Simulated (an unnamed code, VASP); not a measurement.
# In17Se15 (In_Se) in two plane-wave programs

One calculation is typed for both programs; each brings its own data sets. How far apart do they land? The structure shown is the end of the unnamed-code relaxation below.

Method: plane waves, with VASP 6.6.1 beside it; LDA, in the unnamed code.

### 1. Set-up

The cell holds 32 atoms: 17 In and 15 Se. Cell: a = 15.864 Å, b = 11.652 Å, c = 17.000 Å, α = 90.0°, β = 90.0°, γ = 109.9°. It derives from InSe (InSe monolayer (from C2/m)), repeated 4×2×1. Vacuum lies along c. Nearest the centre at fractional (0.458, 0.333, 0.402): In7 at 0.42 Å, In11 at 2.54 Å, In6 at 2.62 Å, In12 at 2.99 Å, Se25 at 3.19 Å, Se19 at 4.00 Å, Se26 at 4.37 Å, Se22 at 4.37 Å.

### 2. The unnamed code: relaxation, LDA

The unnamed code runs on its PAW soft_1 files.

This run makes the geometry at which the two programs are then compared.

Contents of input.yaml:

```yaml
crystal:
  lattice:
    - [15.86376444, 0.0, 0.0]
    - [-3.96594111, 10.95661188, 0.0]
    - [0.0, 0.0, 17.0]
  atoms:
    - { symbol: In, position: [-0.00110654, -0.00442618, 0.5186026] }
    - { symbol: In, position: [0.05944726, 0.23778903, 0.4813974] }
    - { symbol: Se, position: [0.09996826, 0.39987302, 0.59840654] }
    - { symbol: Se, position: [0.20837246, 0.33348983, 0.40159346] }
    - { symbol: In, position: [-0.00110654, 0.49557382, 0.5186026] }
    - { symbol: In, position: [0.05944726, 0.73778903, 0.4813974] }
    - { symbol: Se, position: [0.09996826, 0.89987302, 0.59840654] }
    - { symbol: Se, position: [0.20837246, 0.83348983, 0.40159346] }
    - { symbol: In, position: [0.24889346, -0.00442618, 0.5186026] }
    - { symbol: In, position: [0.30944726, 0.23778903, 0.4813974] }
    - { symbol: Se, position: [0.34996826, 0.39987302, 0.59840654] }
    - { symbol: In, position: [0.45837246, 0.33348983, 0.40159346] }
    - { symbol: In, position: [0.24889346, 0.49557382, 0.5186026] }
    - { symbol: In, position: [0.30944726, 0.73778903, 0.4813974] }
    - { symbol: Se, position: [0.34996826, 0.89987302, 0.59840654] }
    - { symbol: Se, position: [0.45837246, 0.83348983, 0.40159346] }
    - { symbol: In, position: [0.49889346, -0.00442618, 0.5186026] }
    - { symbol: In, position: [0.55944726, 0.23778903, 0.4813974] }
    - { symbol: Se, position: [0.59996826, 0.39987302, 0.59840654] }
    - { symbol: Se, position: [0.70837246, 0.33348983, 0.40159346] }
    - { symbol: In, position: [0.49889346, 0.49557382, 0.5186026] }
    - { symbol: In, position: [0.55944726, 0.73778903, 0.4813974] }
    - { symbol: Se, position: [0.59996826, 0.89987302, 0.59840654] }
    - { symbol: Se, position: [0.70837246, 0.83348983, 0.40159346] }
    - { symbol: In, position: [0.74889346, -0.00442618, 0.5186026] }
    - { symbol: In, position: [0.80944726, 0.23778903, 0.4813974] }
    - { symbol: Se, position: [0.84996826, 0.39987302, 0.59840654] }
    - { symbol: Se, position: [0.95837246, 0.33348983, 0.40159346] }
    - { symbol: In, position: [0.74889346, 0.49557382, 0.5186026] }
    - { symbol: In, position: [0.80944726, 0.73778903, 0.4813974] }
    - { symbol: Se, position: [0.84996826, 0.89987302, 0.59840654] }
    - { symbol: Se, position: [0.95837246, 0.83348983, 0.40159346] }
basis:
  ecutwfc: 420
  xc_grid: 2
hamiltonian:
  xc: lda
  pseudopotentials: { kind: paw, paw: { folder: soft_1 }, xc_functional: pbe }
kpoints:
  mp_grid: { grid: [2, 3, 1] }
magnetization:
  spin_polarized: true
  initial_magnetization: 1
  spin_locking: { lock_magnetization: hard }
scf:
  occupations: { method: fixed }
  max_iter: 80
output:
  forces: true
relax:
  f_tol: 0.03
  max_steps: 80
  random_displacement: { amplitude: 0.03, seed: 331 }
```

The run is started by

```console
dft run input.yaml --threads 32 --pin off --max-ram 84787MiB --backend cuda --events-out ev --progress --plain --runs-dir out --max-vram 78GiB
```

Numbers of over 12 decimals in the logs are rounded to 6 here.

The log of the run:

```text
The last accepted step is kept in <dir> (removed where the run ends without a failure and the disk answers)
Engine: dft, aarch64-unknown-linux-gnu
Pseudopotentials: kind: paw
Pseudopotential: In, paw, valence charge 13, recommended cutoff 420 eV (normal), soft_1/In.paw
Pseudopotential: Se, paw, valence charge 16, recommended cutoff 420 eV (normal), soft_1/Se.paw
Functional definition: SPW92
  exchange = slater_x
  correlation = pw_c
[...]
Crystal: 32 atoms, lattice volume = 2954.823 Å³
Basis set: ecut = 420 eV, 57795 PW (Γ), exchange–correlation on 216×160×240 points (8 copies of the dense FFT grid, shifted against one another)
Bands: 278, of which v1, the nominal top of the filled ones, is band 231 counted from 1 (230 counted from 0)
Symmetry: 1 space group operations
k-points: 4 of 6 (time reversal used)
Non-local potential: In, projectors of the file, l = 0: 2, l = 1: 2, l = 2: 2, l = 3: 1
Non-local potential: Se, projectors of the file, l = 0: 2, l = 1: 2, l = 2: 3, l = 3: 1
PAW form: soft (Blöchl's): semilocal exchange-correlation on the pseudo side does not see the compensation charge
PAW frozen core: In, regenerated for the run's functional, and the local potential with it (the file was generated under x = pbe(κ = 0.804, μ = 0.219515), c = pbe(β = 0.066725))
PAW frozen core: Se, regenerated for the run's functional, and the local potential with it (the file was generated under x = pbe(κ = 0.804, μ = 0.219515), c = pbe(β = 0.066725))
PAW one-centre angular grid: In, 590 points (default); XC on 64 Gauss nodes
PAW one-centre angular grid: Se, 590 points (default); XC on 64 Gauss nodes
Initial density: superposition of atomic densities (neutral atoms: chi_scale 0, normalization atom)
Starting moments: Σ|m| = 1 μB on 32 of 32 sites
Initial wavefunctions: pseudopotential atomic-orbital guess
[...]
Functional: x = slater, c = lda
SCF iter   1: F=—  HF=-173534.104339 eV  |F-HF|=—  |Δ(HF+E_count)|=         —  Δρ=8.86e-3 (↑8.86e-3 ↓8.35e-3)  dr2=1.61e1  dr2_m=5.31e-2  M=1.000 μB ∫|m|=1.009 μB  β_m=0.30  ethr=3.10e-3  ⟨swp⟩=5.8  Hψ=7181  notcnv=0  defer=342
preconditioner: auto → Resta (q_TF=auto, 2.002 Å⁻¹)  ε∞=1.8  [insulator: Δε(μ)=0.180 eV  Ē_g=13.637 eV  n_scr=398 (ndim 8)  ℏωp=12.0 eV  f_vac=0.640  ε∞_Penn≈1.8  vacuum switching on, ρ_ref=1.3e-2 e/Å³]
spin=Collinear: Resta preconditioning applied to the charge; magnetization (m = ρ↑ − ρ↓) channel mixes plain (no charge-response kernel on spin).
SCF iter   2: F=—  HF=-173529.975021 eV  |F-HF|=—  |Δ(HF+E_count)|=    4.13e0  Δρ=5.21e-3 (↑5.21e-3 ↓4.83e-3)  dr2=4.10e0  dr2_m=2.53e-2  M=1.000 μB ∫|m|=1.010 μB  β_m=0.43  ethr=3.10e-3  ⟨swp⟩=3.0  Hψ=2771  notcnv=0  defer=355
[...]
SCF iter  15: F=-173528.851020 eV  HF=-173528.851020 eV  |F-HF|=6.64e-8  |Δ(HF+E_count)|=   1.71e-7  Δρ=1.43e-6 (↑1.43e-6 ↓7.59e-7)  dr2=1.52e-7  dr2_m=2.48e-8  M=1.000 μB ∫|m|=1.063 μB  ethr=8.82e-11  ⟨swp⟩=1.0  Hψ=5662  notcnv=0
SCF 1 converged in 15 iterations: F = -173528.851020 eV  dr2 = 1.52e-7
  greatest PAW one-centre occupation: 1.000 electrons in one spin orbital (limit 2), on the Se atom at site 10 (counted from 0), in its partial waves of l = 2
relax step   1: F+E_penalty+E_count = -173528.85101990 eV  Δ(F+E_penalty+E_count) = +0.000e0 eV  max|allowed force component| = 1.246e0 eV/Å  Δτ_max = 0.0000 Å  (15 SCF iters, dr2 threshold 2.25e-5 eV, accepted)
[... from here on, the SCF cycles and remarks between the steps are left out ...]
relax step   2: F+E_penalty+E_count = -173529.27723809 eV  Δ(F+E_penalty+E_count) = -4.262e-1 eV  max|allowed force component| = 5.838e-1 eV/Å  Δτ_max = 0.1912 Å  (10 SCF iters, dr2 threshold 9.71e-5 eV, accepted)
relax step   3: F+E_penalty+E_count = -173529.46954211 eV  Δ(F+E_penalty+E_count) = -1.923e-1 eV  max|allowed force component| = 2.219e-1 eV/Å  Δτ_max = 0.1725 Å  (8 SCF iters, dr2 threshold 2.13e-5 eV, accepted)
relax step   4: F+E_penalty+E_count = -173529.55334030 eV  Δ(F+E_penalty+E_count) = -8.380e-2 eV  max|allowed force component| = 2.021e-1 eV/Å  Δτ_max = 0.2000 Å  (9 SCF iters, dr2 threshold 7.11e-6 eV, accepted)
relax step   5: F+E_penalty+E_count = -173529.64387463 eV  Δ(F+E_penalty+E_count) = -9.053e-2 eV  max|allowed force component| = 2.106e-1 eV/Å  Δτ_max = 0.1991 Å  (8 SCF iters, dr2 threshold 5.90e-6 eV, accepted)
relax step   6: F+E_penalty+E_count = -173529.73581253 eV  Δ(F+E_penalty+E_count) = -9.194e-2 eV  max|allowed force component| = 2.871e-1 eV/Å  Δτ_max = 0.1950 Å  (8 SCF iters, dr2 threshold 3.68e-5 eV, accepted)
relax step   7: F+E_penalty+E_count = -173529.79812071 eV  Δ(F+E_penalty+E_count) = -6.231e-2 eV  max|allowed force component| = 1.904e-1 eV/Å  Δτ_max = 0.1958 Å  (7 SCF iters, dr2 threshold 8.24e-5 eV, accepted)
relax step   8: F+E_penalty+E_count = -173529.86316786 eV  Δ(F+E_penalty+E_count) = -6.505e-2 eV  max|allowed force component| = 1.054e-1 eV/Å  Δτ_max = 0.2000 Å  (8 SCF iters, dr2 threshold 1.60e-5 eV, accepted)
relax step   9: F+E_penalty+E_count = -173529.87116001 eV  Δ(F+E_penalty+E_count) = -7.992e-3 eV  max|allowed force component| = 1.351e-1 eV/Å  Δτ_max = 0.2000 Å  (8 SCF iters, dr2 threshold 3.41e-6 eV, accepted)
relax step  10: F+E_penalty+E_count = -173529.88959465 eV  Δ(F+E_penalty+E_count) = -1.843e-2 eV  max|allowed force component| = 4.687e-2 eV/Å  Δτ_max = 0.1104 Å  (7 SCF iters, dr2 threshold 5.59e-6 eV, accepted)
relax step  11: F+E_penalty+E_count = -173529.86516918 eV  Δ(F+E_penalty+E_count) = +2.443e-2 eV  max|allowed force component| = 2.164e-1 eV/Å  Δτ_max = 0.2000 Å  (11 SCF iters, rejected (line search))
relax step  12: F+E_penalty+E_count = -173529.89654353 eV  Δ(F+E_penalty+E_count) = -6.949e-3 eV  max|allowed force component| = 3.046e-2 eV/Å  Δτ_max = 0.0546 Å  (11 SCF iters, accepted)
relax step  13: F+E_penalty+E_count = -173529.89787934 eV  Δ(F+E_penalty+E_count) = -1.336e-3 eV  max|allowed force component| = 1.453e-2 eV/Å  Δτ_max = 0.0223 Å  (8 SCF iters, accepted)
[...]
--- Relaxed structure (13 steps of the walk, 12 accepted, 0 SCFs on fresh bases) ---
  F+E_penalty+E_count = -173529.89787934 eV   max|allowed force component| = 1.453e-2 eV/Å
  atoms:
    - { symbol: In, position: [-0.00274202, -0.00837025, 0.526120] }
    - { symbol: In, position: [0.060986, 0.236651, 0.493686] }
    - { symbol: Se, position: [0.090458, 0.398507, 0.610785] }
    - { symbol: Se, position: [0.209720, 0.343985, 0.417729] }
    - { symbol: In, position: [-0.00430756, 0.494273, 0.522468] }
    - { symbol: In, position: [0.059891, 0.738137, 0.487737] }
    - { symbol: Se, position: [0.099750, 0.897541, 0.605759] }
    - { symbol: Se, position: [0.209416, 0.838721, 0.410228] }
    - { symbol: In, position: [0.249318, 0.00550935, 0.525845] }
    - { symbol: In, position: [0.318473, 0.254584, 0.494492] }
    - { symbol: Se, position: [0.341515, 0.405594, 0.621024] }
    - { symbol: In, position: [0.471657, 0.369504, 0.393934] }
    - { symbol: In, position: [0.242449, 0.501152, 0.536899] }
    - { symbol: In, position: [0.307655, 0.741760, 0.493349] }
    - { symbol: Se, position: [0.365365, 0.923753, 0.596101] }
    - { symbol: Se, position: [0.449608, 0.806083, 0.402769] }
    - { symbol: In, position: [0.503896, -0.00175469, 0.500168] }
    - { symbol: In, position: [0.566108, 0.217592, 0.423134] }
    - { symbol: Se, position: [0.579597, 0.363846, 0.554887] }
    - { symbol: Se, position: [0.731752, 0.330059, 0.379662] }
    - { symbol: In, position: [0.483554, 0.505238, 0.537051] }
    - { symbol: In, position: [0.558788, 0.741491, 0.493175] }
    - { symbol: Se, position: [0.603315, 0.920751, 0.597406] }
    - { symbol: Se, position: [0.700906, 0.823388, 0.403678] }
    - { symbol: In, position: [0.751863, -0.00715444, 0.516143] }
    - { symbol: In, position: [0.817069, 0.232555, 0.474973] }
    - { symbol: Se, position: [0.839258, 0.393186, 0.591255] }
    - { symbol: Se, position: [0.970006, 0.335605, 0.404588] }
    - { symbol: In, position: [0.741722, 0.481167, 0.500270] }
    - { symbol: In, position: [0.806232, 0.729314, 0.479351] }
    - { symbol: Se, position: [0.844425, 0.887140, 0.599015] }
    - { symbol: Se, position: [0.959018, 0.833863, 0.406530] }
```

Elapsed: 32 s, on 1 × NVIDIA GB200 (shared by up to 2 runs) with 32 threads of Arm Neoverse V2, shared host; peak memory 2.1 GiB.

In the SCF lines HF is the Harris–Foulkes energy and dr2 the Hartree energy of the density residual, in eV; the loop may stop once dr2 is under the threshold and the program's other checks hold. Hψ counts applications of the Hamiltonian.

### 3. VASP: single point, LDA

The same cell, functional (in two slightly different forms) and mesh now go to VASP, with its own data sets.

Lines of VASP's logs that name or quote its potential files are left out.

Contents of INCAR:

```
SYSTEM = In17Se15
PREC = Accurate
ENCUT = 400
EDIFF = 1E-06
NELM = 200
ISMEAR = 0
SIGMA = 0.01
LREAL = Auto
ALGO = Normal
GGA = PW92
NBANDS = 180
ISPIN = 2
MAGMOM = 0 0 0 0 0.04 0.05 0.09 0 0 0.01 0.01 0.01 0.01 0 0 0 0 0 0.01 0.04 0.01 0.01 0.02 0.01 -0 0 0.03 0 0 0 0 -0
LORBIT = 11
LWAVE = .FALSE.
LCHARG = .FALSE.
ISIF = 2
NUPDOWN = 1
LASPH = .TRUE.
GGA_COMPAT = .FALSE.
```

Contents of POSCAR:

```
In17Se15
1.0
   15.8637644400      0.0000000000      0.0000000000
   -3.9659411100     10.9566118800      0.0000000000
    0.0000000000      0.0000000000     17.0000000000
In Se
17 15
Direct
    0.9972600000      0.9916300000      0.5261200000
    0.0609900000      0.2366500000      0.4936900000
    0.9956900000      0.4942700000      0.5224700000
    0.0598900000      0.7381400000      0.4877400000
    0.2493200000      0.0055100000      0.5258400000
    0.3184700000      0.2545800000      0.4944900000
    0.4716600000      0.3695000000      0.3939300000
    0.2424500000      0.5011500000      0.5369000000
    0.3076600000      0.7417600000      0.4933500000
    0.5039000000      0.9982500000      0.5001700000
    0.5661100000      0.2175900000      0.4231300000
    0.4835500000      0.5052400000      0.5370500000
    0.5587900000      0.7414900000      0.4931700000
    0.7518600000      0.9928500000      0.5161400000
    0.8170700000      0.2325600000      0.4749700000
    0.7417200000      0.4811700000      0.5002700000
    0.8062300000      0.7293100000      0.4793500000
    0.0904600000      0.3985100000      0.6107800000
    0.2097200000      0.3439800000      0.4177300000
    0.0997500000      0.8975400000      0.6057600000
    0.2094200000      0.8387200000      0.4102300000
    0.3415200000      0.4055900000      0.6210200000
    0.3653700000      0.9237500000      0.5961000000
    0.4496100000      0.8060800000      0.4027700000
    0.5796000000      0.3638500000      0.5548900000
    0.7317500000      0.3300600000      0.3796600000
    0.6033100000      0.9207500000      0.5974100000
    0.7009100000      0.8233900000      0.4036800000
    0.8392600000      0.3931900000      0.5912500000
    0.9700100000      0.3356100000      0.4045900000
    0.8444200000      0.8871400000      0.5990100000
    0.9590200000      0.8338600000      0.4065300000
```

Contents of KPOINTS:

```
Automatic mesh
0
Gamma
2 3 1
0 0 0
```

PAW data sets: In_d and Se (LDA family, release 64).

The run is started by

```console
export OMP_NUM_THREADS=3
mpirun -np 1 vasp_std
```

The log of the run:

```text
[banner, memory and clock lines left out]
running    1 mpi-ranks, on    1 nodes
[...]
Offloading initialized ...    1 GPUs detected
[...]
|                                                                             |
|               ----> ADVICE to this user running VASP <----                  |
|                                                                             |
|     You enforced a specific xc type in the INCAR file but a different       |
|     [... a line on the potential file left out ...]
|     I HOPE YOU KNOW WHAT YOU ARE DOING!                                     |
|                                                                             |

 LDA part: xc-table for (Slater(with rela. corr.)+PW92), standard interpolation
 POSCAR, INCAR and KPOINTS ok, starting setup
[...]
entering main loop
       N       E                     dE             d eps       ncg     rms          rms(c)
DAV:   1     0.263803400072E+04    0.26380E+04   -0.10986E+05  3608   0.116E+03
DAV:   2     0.210737518692E+03   -0.24273E+04   -0.23872E+04  3448   0.329E+02
DAV:   3    -0.115745171459E+03   -0.32648E+03   -0.32443E+03  3624   0.164E+02
DAV:   4    -0.129464413654E+03   -0.13719E+02   -0.13652E+02  3280   0.367E+01
[...]
DAV:  26    -0.125384048846E+03   -0.54816E-05   -0.16246E-07  1792   0.108E-03    0.249E-04
DAV:  27    -0.125384049996E+03   -0.11500E-05   -0.56263E-08  1792   0.850E-04    0.220E-04
DAV:  28    -0.125384050377E+03   -0.38021E-06   -0.29466E-08  1672   0.470E-04
   1 F= -.12538405E+03 E0= -.12538405E+03  d E =-.151110E-11  mag=     0.9999
```

OUTCAR, selected parts (step 3):

```text
  Total        2.6399217      0.4568029      0.2782489     -1.8488054     -0.0196539     -0.0104951
  in kB        1.4314302      0.2476897      0.1508734     -1.0024676     -0.0106568     -0.0056907
  external PRESSURE =       0.6099978 kB  Pullay stress =       0.0000000 kB

 POSITION                                       TOTAL-FORCE (eV/Angst)
 -----------------------------------------------------------------------------------
     11.88755     10.86491      8.94404         0.000895      0.011088     -0.001593
      0.02899      2.59288      8.39273         0.002327     -0.021350      0.005416
     13.83515      5.41552      8.88199         0.000948      0.022071     -0.003223
     -1.97734      8.08751      8.29158         0.001959     -0.007746      0.000858
      3.93330      0.06037      8.93928        -0.006315      0.017685     -0.001108
      4.04248      2.78933      8.40633         0.004627     -0.013118      0.002992
      6.01689      4.04847      6.69681         0.007961      0.006407     -0.027015
      1.85864      5.49091      9.12730         0.003133      0.017896     -0.002127
      1.93887      8.12718      8.38695        -0.003578     -0.016156      0.008119
      4.03475     10.93744      8.50289         0.004358      0.012188     -0.004344
      8.11769      2.38405      7.19321        -0.016748     -0.001640      0.000997
      5.66717      5.53572      9.12985        -0.001997      0.012747     -0.008551
      5.92381      8.12422      8.38389         0.004251     -0.018507      0.017042
      7.98975     10.87827      8.77438         0.006739      0.016287      0.001263
[...]
-----------------------------------------------------------------------------------
    total drift:                               -0.020157     -0.002219     -0.019654

  FREE ENERGIE OF THE ION-ELECTRON SYSTEM (eV)
  ---------------------------------------------------
  free  energy   TOTEN  =      -125.3840503766 eV

  energy  without entropy=     -125.3840503766  energy(sigma->0) =     -125.38405038

 magnetization (x)
# of ion       s       p       d       tot
------------------------------------------
    1        0.000  -0.000   0.000   0.000
    2        0.000  -0.000   0.001   0.001
    3        0.001   0.000   0.000   0.001
    4       -0.000  -0.000   0.001   0.000
    5        0.039   0.022   0.001   0.063
    6        0.021   0.063   0.003   0.088
    7        0.021   0.117   0.001   0.139
    8        0.002   0.001   0.000   0.003
    9       -0.000  -0.000   0.001   0.000
   10        0.011   0.006   0.001   0.018
   11       -0.000   0.013   0.003   0.015
   12       -0.001   0.010   0.005   0.014
   13        0.013   0.008   0.001   0.022
[...]
--------------------------------------------------
tot          0.113   0.360   0.020   0.493

[... 3 further parts left out ...]
[key lines of the parts left out:]
E-fermi :  -2.3239
```

### 4. Comparison

Known differences besides the potentials themselves: VASP starts from the moments at which the unnamed code ended; the two LDA forms differ slightly; fixed occupations in the unnamed code, narrow Gaussian smearing in VASP; the data sets hold 461 valence electrons in the unnamed code (on its PAW soft_1 files) and 311 in VASP; the cutoff is 420 eV in the unnamed code and 400 eV in VASP (PREC = Accurate, projectors in real space); VASP's log shows a relativistic correction to its local exchange, the unnamed code's none; site moments are counted in spheres of each program's own size. Total energies have different zeros and are not compared.

Both answers:

| quantity | unnamed code | VASP | difference |
| --- | --- | --- | --- |
| total moment, fixed by the input (μB) | 1.00 | 1.00 | 0.00 |
| moment on In7 (μB) | 0.09 | 0.14 | -0.05 |
| moment on In6 (μB) | 0.05 | 0.09 | -0.03 |
| moment on In5 (μB) | 0.04 | 0.06 | -0.02 |

The largest component of a force difference here is 34 meV/Å.

### 5. Summary of results

```
r.m.s. force difference (single point, LDA) : 13 meV/Å
```

**Reading.** The r.m.s. force difference is 13 meV/Å (single point, LDA), beyond the 12 meV/Å picked in this series as the mark of a large difference. The data sets hold unlike numbers of valence electrons (461 in the unnamed code and 311 in VASP), so part of the differences may come from the potentials. What causes the difference of the single point, LDA pair stays open here. Such differences can come from data sets, numerical settings and the points named under the comparisons, not from the functional's error against experiment.

[Lines on the potential files, build, host, timing and source positions are cut from VASP's logs without a mark.]

[Logs are printed without paths, hosts, clocks, repeated set-up lines and the standing remarks that a program may print on its own settings, such as how far it seeks lower states.]

[Hosts, paths, dates, database ids (printed as entryN), source tags and the programs' standing remarks are cut or masked in the printed files.]

[VASP runs that did not converge can be left out without a line of their own.]
